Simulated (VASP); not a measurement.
# GaIr (Pm-3m) in VASP: single point with r2SCAN

Aim: the single point of GaIr with r2SCAN.

All numbers are computed with VASP 6.6.1; they aren't measurements. Logs are shortened: lines on timing, memory, paths and dates and some standing lists are left out, and cuts for length are marked.

## (1) The cell of the first run

It takes space group Pm-3m (No. 221, cubic). The conventional cell has a = 3.039 Å, b = 3.039 Å, c = 3.039 Å, α = 90.00°, β = 90.00°, γ = 90.00°. Ir (site symmetry m-3m) has 8 Ga at 2.63 Å and 6 Ir at 3.04 Å within 3.5 Å. Ga (site symmetry m-3m) has 8 Ir at 2.63 Å and 6 Ga at 3.04 Å within 3.5 Å.

## (2) Single point, r2SCAN

The input, POSCAR:

```
GaIr
1.0
    3.0393980000      0.0000000000      0.0000000000
    0.0000000000      3.0393980000      0.0000000000
    0.0000000000      0.0000000000      3.0393980000
Ir Ga
1 1
Direct
    0.5000000000      0.5000000000      0.5000000000
    0.0000000000      0.0000000000      0.0000000000
```

The input, INCAR.step1:

```
ALGO = Normal ; EDIFF = 1E-4
ENCUT = 520 ; GGA = PE
ISMEAR = -1 ; LASPH = True
LCHARG = False ; LREAL = False
LWAVE = True ; NBANDS = 18
NELM = 100 ; PREC = Accurate
SIGMA = 0.0188
```

The input, INCAR.step2:

```
ALGO = Normal ; EDIFF = 1E-6
ENCUT = 520 ; ISIF = 2
ISMEAR = -1 ; ISTART = 1
LASPH = True ; LCHARG = False
LMIXTAU = True ; LREAL = False
LWAVE = False ; METAGGA = R2SCAN
NBANDS = 18 ; NELM = 100
PREC = Accurate ; SIGMA = 0.0188
```

The input, KPOINTS:

```
k-points
0
Gamma
  8 8 8
```

Potentials or basis: VASP PAW PBE potentials, release 64 (Ir, Ga_d).

Run with:

```bash
$ cat potpaw_PBE.64/Ir/POTCAR potpaw_PBE.64/Ga_d/POTCAR > POTCAR
$ cp INCAR.step1 INCAR
$ mpirun -np 1 vasp_std > vasp.out
$ cp INCAR.step2 INCAR
$ mpirun -np 1 vasp_std > vasp.out
```

OUTCAR:

```text
EDIFF = 1E-6
   ENCUT = 520
   ISIF = 2
   ISMEAR = -1
   ISTART = 1
   LASPH = True
   LREAL = False
   METAGGA = R2SCAN
   NELM = 100
   PREC = Accurate

 ion  position               nearest neighbor table
   1  0.500  0.500  0.500-   2 2.63   2 2.63   2 2.63   2 2.63   2 2.63   2 2.63   2 2.63   2 2.63

   2  0.000  0.000  0.000-   1 2.63   1 2.63   1 2.63   1 2.63   1 2.63   1 2.63   1 2.63   1 2.63

  LATTYP: Found a simple cubic cell.
 ALAT       =     3.0393980000

  Lattice vectors:

 A1 = (   3.0393980000,   0.0000000000,   0.0000000000)
 A2 = (   0.0000000000,   3.0393980000,   0.0000000000)
 A3 = (   0.0000000000,   0.0000000000,   3.0393980000)

Analysis of symmetry for initial positions (statically):
=====================================================================
 Subroutine PRICEL returns:
 Original cell was already a primitive cell.

 Routine SETGRP: Setting up the symmetry group for a
 simple cubic supercell.

 Subroutine GETGRP returns: Found 48 space group operations
 (whereof 48 operations were pure point group operations)
 out of a pool of 48 trial point group operations.

The static configuration has the point symmetry O_h .

Analysis of symmetry for dynamics (positions and initial velocities):
=====================================================================
 Subroutine PRICEL returns:
 Original cell was already a primitive cell.

 Routine SETGRP: Setting up the symmetry group for a
 simple cubic supercell.

 Subroutine GETGRP returns: Found 48 space group operations
 (whereof 48 operations were pure point group operations)
 out of a pool of 48 trial point group operations.

The dynamic configuration has the point symmetry O_h .

 Subroutine INISYM returns: Found 48 space group operations
 (whereof 48 operations are pure point group operations),
 and found     1 'primitive' translations

----------------------------------------------------------------------------------------

                                     Primitive cell

  volume of cell :      28.0778

  direct lattice vectors                    reciprocal lattice vectors
     3.039398000  0.000000000  0.000000000     0.329012522  0.000000000  0.000000000
     0.000000000  3.039398000  0.000000000     0.000000000  0.329012522  0.000000000
     0.000000000  0.000000000  3.039398000     0.000000000  0.000000000  0.329012522

  length of vectors
     3.039398000  3.039398000  3.039398000     0.329012522  0.329012522  0.329012522

  position of ions in fractional coordinates (direct lattice)
     0.500000000  0.500000000  0.500000000
     0.000000000  0.000000000  0.000000000

  ion indices of the primitive-cell ions
   primitive index   ion index
                 1           1
                 2           2

----------------------------------------------------------------------------------------

 KPOINTS: k-points

Automatic generation of k-mesh.
 Grid dimensions read from file:
 generate k-points for:    8    8    8

 Generating k-lattice:

  Cartesian coordinates                     Fractional coordinates (reciprocal lattice)
     0.041126565  0.000000000  0.000000000     0.125000000  0.000000000  0.000000000
     0.000000000  0.041126565  0.000000000     0.000000000  0.125000000  0.000000000
     0.000000000  0.000000000  0.041126565     0.000000000  0.000000000  0.125000000

  Length of vectors
     0.041126565  0.041126565  0.041126565

  Shift w.r.t. Gamma in fractional coordinates (k-lattice)
     0.000000000  0.000000000  0.000000000

 Subroutine IBZKPT returns following result:
 ===========================================

 Found     35 irreducible k-points:

 Following reciprocal coordinates:
            Coordinates               Weight
  0.000000  0.000000  0.000000      1.000000
  0.125000  0.000000  0.000000      6.000000
  0.250000  0.000000  0.000000      6.000000
  0.375000  0.000000  0.000000      6.000000
  0.500000  0.000000  0.000000      3.000000
  0.125000  0.125000  0.000000     12.000000
[... 16 lines left out ...]
  0.375000  0.375000  0.125000     24.000000
  0.500000  0.375000  0.125000     24.000000
 [... further k-points ...]
   k-points           NKPTS =     35   k-points in BZ     NKDIM =     35   number of bands    NBANDS=     18
   number of dos      NEDOS =    301   number of ions     NIONS =      2
   total plane-waves  NPLWV =  13824
   dimension x,y,z NGX =    24 NGY =   24 NGZ =   24
   dimension x,y,z NGXF=    48 NGYF=   48 NGZF=   48
   ions per type =               1   1
   NGX,Y,Z   is equivalent  to a cutoff of  13.13, 13.13, 13.13 a.u.
   NGXF,Y,Z  is equivalent  to a cutoff of  26.25, 26.25, 26.25 a.u.
 SYSTEM =  unknown system
   PREC   = accura    normal or accurate (medium, high low for compatibility)
   ISTART =      1    job   : 0-new  1-cont  2-samecut
   ICHARG =      0    charge: 1-file 2-atom 10-const
   ISPIN  =      1    spin polarized calculation?
   LNONCOLLINEAR =      F non collinear calculations
   LSORBIT =      F    spin-orbit coupling
   LASPH  =      T    aspherical Exc in radial PAW
   ENCUT  =  520.0 eV  38.22 Ry    6.18 a.u.   5.65  5.65  5.65*2*pi/ulx,y,z
   NELM   =    100;   NELMIN=  2; NELMDL=  0     # of ELM steps
   EDIFF  = 0.1E-05   stopping-criterion for ELM
   LREAL  =      F    real-space projection
   EDIFFG = 0.1E-04   stopping-criterion for IOM
   NSW    =      0    number of steps for IOM
   IBRION =     -1    ionic relax: 0-MD 1-quasi-New 2-CG
   NFREE  =      0    steps in history (QN), initial steepest desc. (CG)
   ISIF   =      2    stress and relaxation
   ISYM   =      2    0-nonsym 1-usesym 2-fastsym
   POTIM  = 0.5000    time-step for ionic-motion
   TEBEG  =    0.0;   TEEND  =   0.0 temperature during run
   PSTRESS=    0.0 pullay stress
   NELECT =      22.0000    total number of electrons
   NUPDOWN=      -1.0000    fix difference up-down
   EMIN   =  10.00;   EMAX   =-10.00  energy-range for DOS
   EFERMI =   0.00;   METHOD = LEGACY
   ISMEAR =    -1;   SIGMA  =   0.02  broadening in eV -4-tet -1-fermi 0-gaus
   EFERMI_NEDOS =   21; number of points for ismear=-14 and -15
   IALGO  =     38    algorithm
   IMIX   =      4    mixing-type and parameters
     AMIX     =   0.40;   BMIX     =  1.00
     AMIX_MAG =   1.60;   BMIX_MAG =  1.00
  volume/ion in A,a.u.               =      14.04        94.74
  Fermi-wavevector in a.u.,A,eV,Ry     =   1.509251  2.852071 30.991877  2.277839
  Thomas-Fermi vector in A             =   2.619598
   LORBIT       =      0    0 simple, 1 ext, 2 COOP (PROOUT), +10 PAW based schemes
   METAGGA = R2SCAN    functional components
   LHFCALC =     F    Hartree Fock is set to
   AEXX    =    0.0000 exact exchange contribution
   IVDW    =     0    specifies the selected vdW correction
   LEPSILON=     F    determine dielectric tensor
   LRPA    =     F    only Hartree local field effects (RPA)
 non-spin polarized calculation
  energy-cutoff  :      520.00
  volume of cell :       28.08
 maximum number of plane-waves:       772
 NGX is ok and might be reduce to    24
   NGX = 11   NGY = 11   NGZ = 11

 number of electron      22.0000022 magnetization

 Free energy of the ion-electron system (eV)
  ---------------------------------------------------
  ext. energy  EPLUGINS =         0.00000000
  ---------------------------------------------------
  free energy    TOTEN  =       -64.69419108 eV

  energy without entropy =      -64.69203640  energy(sigma->0) =      -64.69311374

 E-fermi :   9.5852     XC(G=0): -14.7217

 val. band max:        9.5837635878   @ k =   0.5000   0.3750   0.0000
 cond. band min:       9.6678379351   @ k =   0.3750   0.0000   0.0000
 fundamental gap:      0.0840743473
 Fermi energy:         9.5851956147

 k-point     1 :       0.0000    0.0000    0.0000
  band No.  band energies     occupation
      1      -6.5863      2.00000
      2      -6.5863      2.00000
      3      -6.3422      2.00000
      4      -6.3422      2.00000
      5      -6.3422      2.00000
      6      -3.7189      2.00000
[... 10 lines left out ...]
     17      22.3976      0.00000
     18      28.4666      0.00000

 k-point     2 :       0.1250    0.0000    0.0000
  band No.  band energies     occupation
      1      -6.5769      2.00000
      2      -6.5520      2.00000
      3      -6.3496      2.00000
      4      -6.3496      2.00000
      5      -6.3379      2.00000
      6      -3.3984      2.00000
[... 10 lines left out ...]
     17      23.6774      0.00000
     18      28.4834      0.00000

 k-point     3 :       0.2500    0.0000    0.0000
  band No.  band energies     occupation
      1      -6.5541      2.00000
      2      -6.4709      2.00000
      3      -6.3671      2.00000
      4      -6.3671      2.00000
      5      -6.3273      2.00000
      6      -2.4642      2.00000
[... 10 lines left out ...]
     17      26.8413      0.00000
     18      26.8415      0.00000

 k-point     4 :       0.3750    0.0000    0.0000
  band No.  band energies     occupation
      1      -6.5314      2.00000
      2      -6.3915      2.00000
      3      -6.3845      2.00000
      4      -6.3845      2.00000
      5      -6.3167      2.00000
      6      -0.9972      2.00000
[... 375 lines left out ...]
      4      -6.3939      2.00000
      5      -6.2860      2.00000
      6       1.0325      2.00000
[... 10 lines left out ...]
     17      22.6616      0.00000
     18      26.3449      0.00000

 k-point    23 :       0.3750    0.3750    0.1250
  band No.  band energies     occupation
      1      -6.5418      2.00000
      2      -6.4383      2.00000
      3      -6.4351      2.00000
      4      -6.4237      2.00000
      5      -6.2514      2.00000
      6       0.7613      2.00000
[... 10 lines left out ...]
     17      22.7425      0.00000
     18      25.2208      0.00000

 k-point    24 :       0.5000    0.3750    0.1250
  band No.  band energies     occupation
      1      -6.5645      2.00000
      2      -6.4464      2.00000
      3      -6.4368      2.00000
      4      -6.4310      2.00000
      5      -6.2219      2.00000
      6       1.0435      2.00000
[... 10 lines left out ...]
     17      22.0646      0.00000
     18      26.4156      0.00000

 [... further k-points ...]
[... 5 lines left out ...]
  --------------------------------------------------------------------------------------
  -------------------------------------------------------------------------------------
  Total       -0.3388872     -0.3388872     -0.3388872      0.0000000      0.0000000      0.0000000
  in kB      -19.3376216    -19.3376216    -19.3376216      0.0000000      0.0000000      0.0000000
  external PRESSURE =     -19.3376216 kB  Pullay stress =       0.0000000 kB

 VOLUME and BASIS-vectors are now :
 -----------------------------------------------------------------------------
  energy-cutoff  :      520.00
  volume of cell :       28.08
      direct lattice vectors                 reciprocal lattice vectors
     3.039398000  0.000000000  0.000000000     0.329012522  0.000000000  0.000000000
     0.000000000  3.039398000  0.000000000     0.000000000  0.329012522  0.000000000
     0.000000000  0.000000000  3.039398000     0.000000000  0.000000000  0.329012522

 POSITION                                       TOTAL-FORCE (eV/Angst)
 -----------------------------------------------------------------------------------
      1.51970      1.51970      1.51970         0.000000      0.000000      0.000000
      0.00000      0.00000      0.00000         0.000000      0.000000      0.000000
 -----------------------------------------------------------------------------------
    total drift:                                0.000000      0.000000     -0.000000

  FREE ENERGIE OF THE ION-ELECTRON SYSTEM (eV)
  ---------------------------------------------------
  free  energy   TOTEN  =       -64.6941910771 eV

  energy  without entropy=      -64.6920363973  energy(sigma->0) =      -64.69311374
```

It took 94 s on 1 thread of AMD EPYC 7R13, shared host; peak memory 0.13 GiB.

Results:

| Quantity | Value |
| --- | --- |
| Free energy | -64.6942 eV |
| Pressure | -1.9 GPa |
| Band gap on the k mesh | zero (bands 11 and 12 overlap by 0.71 eV) |

Levels at points of the mesh, in eV from the Fermi level:
```tsv
k point	band 8	band 9	band 10	band 11	band 12	band 13	band 14	band 15
(0.00, 0.00, 0.00)	-5.30	-1.65	-1.65	-1.65	3.98	3.98	3.98	9.69
(0.50, 0.00, 0.00)	-4.94	-3.82	-3.82	-1.59	0.22	9.04	11.26	11.26
(0.50, 0.50, 0.00)	-3.59	-3.59	-2.84	-2.84	-0.23	2.85	3.52	8.77
(0.50, 0.50, 0.50)	-6.92	-1.52	-0.13	-0.13	3.45	3.45	3.45	6.49
```

Caveat: the PAW data sets were made with another functional, which shifts forces and pressure a little; spin-orbit coupling is left out, which moves the levels of the heavy elements.
